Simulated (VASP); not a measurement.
## CeSi: single point with PBE

Crystal: CeSi.

```
CELL_PARAMETERS angstrom
8.30020 0.00000 0.00000
0.00000 3.95520 0.00000
0.00000 0.00000 5.95190
ATOMIC_POSITIONS crystal
Ce 0.82060 0.75000 0.88700
Ce 0.67940 0.25000 0.38700
Ce 0.32060 0.75000 0.61300
Ce 0.17940 0.25000 0.11300
Si 0.96640 0.75000 0.37950
Si 0.53360 0.25000 0.87950
Si 0.46640 0.75000 0.12050
Si 0.03360 0.25000 0.62050
```

```yaml
Program: VASP 6.6.1
Task: single point
Functional: PBE
Potentials_or_basis: VASP PAW PBE potentials, release 64 (Ce, Si)
Cutoff: 520 eV
k_mesh: 4 × 7 × 5
Occupations: fermi-dirac, width 0.05 eV
Spin: collinear spin, ferromagnetic start
Starting_moments: "[1.0, 1.0, 1.0, 1.0, 0.0, 0.0, 0.0, 0.0] μB"
```

```yaml
Pressure: -3.1 GPa
Largest_force: 0.101 eV/Å
Band_gap_on_the_k_mesh: none (metal or under the smearing width)
Net_moment: 3.90 μB per cell
Site_moments: Ce +0.77; Si -0.01 μB
Valence_electrons_inside_the_program's_atomic_spheres: Ce 9.61; Si 1.64
```

Forces in eV/Å, atoms in the order of the input:
```
Ce  -0.069  0.000 -0.075
Ce   0.069  0.000 -0.075
Ce  -0.069  0.000  0.075
Ce   0.069  0.000  0.075
Si  -0.035  0.000  0.027
Si   0.035  0.000  0.027
Si  -0.035  0.000 -0.027
Si   0.035  0.000 -0.027
```

Stress tensor (GPa, compression positive):
```
-3.24  0.00  0.00
 0.00 -3.22  0.00
 0.00  0.00 -2.94
```

Levels at points of the mesh, in eV from the Fermi level:
Spin up:
| k point | band 31 | band 32 | band 33 | band 34 | band 35 | band 36 | band 37 | band 38 |
| --- | --- | --- | --- | --- | --- | --- | --- | --- |
| (0.00, 0.00, 0.00) | -0.25 | -0.17 | -0.05 | -0.01 | 0.03 | 0.05 | 0.11 | 0.11 |
| (0.50, 0.00, 0.00) | -0.15 | -0.15 | 0.02 | 0.02 | 0.06 | 0.06 | 0.06 | 0.06 |
Spin down:
```tsv
k point	band 26	band 27	band 28	band 29	band 30	band 31	band 32	band 33	band 34	band 35
(0.00, 0.00, 0.00)	-1.66	-0.99	-0.87	0.11	0.12	0.19	0.35	0.38	0.41	0.55
(0.50, 0.00, 0.00)	-1.66	-1.09	-1.09	-0.07	-0.07	0.38	0.38	0.50	0.50	0.52
```

It took 36 min on 1 thread of AMD EPYC 7R43 64-Core Processor (Zen 3), with other jobs on the host, peak memory 0.62 GiB.

Caveat: the magnetic or orbital state may not be the lowest; spin-orbit coupling is left out, which moves the levels of the heavy elements; without U or exact exchange the f levels are misplaced, which can shift volumes. The state reached can hang on the start; a lower one may exist.
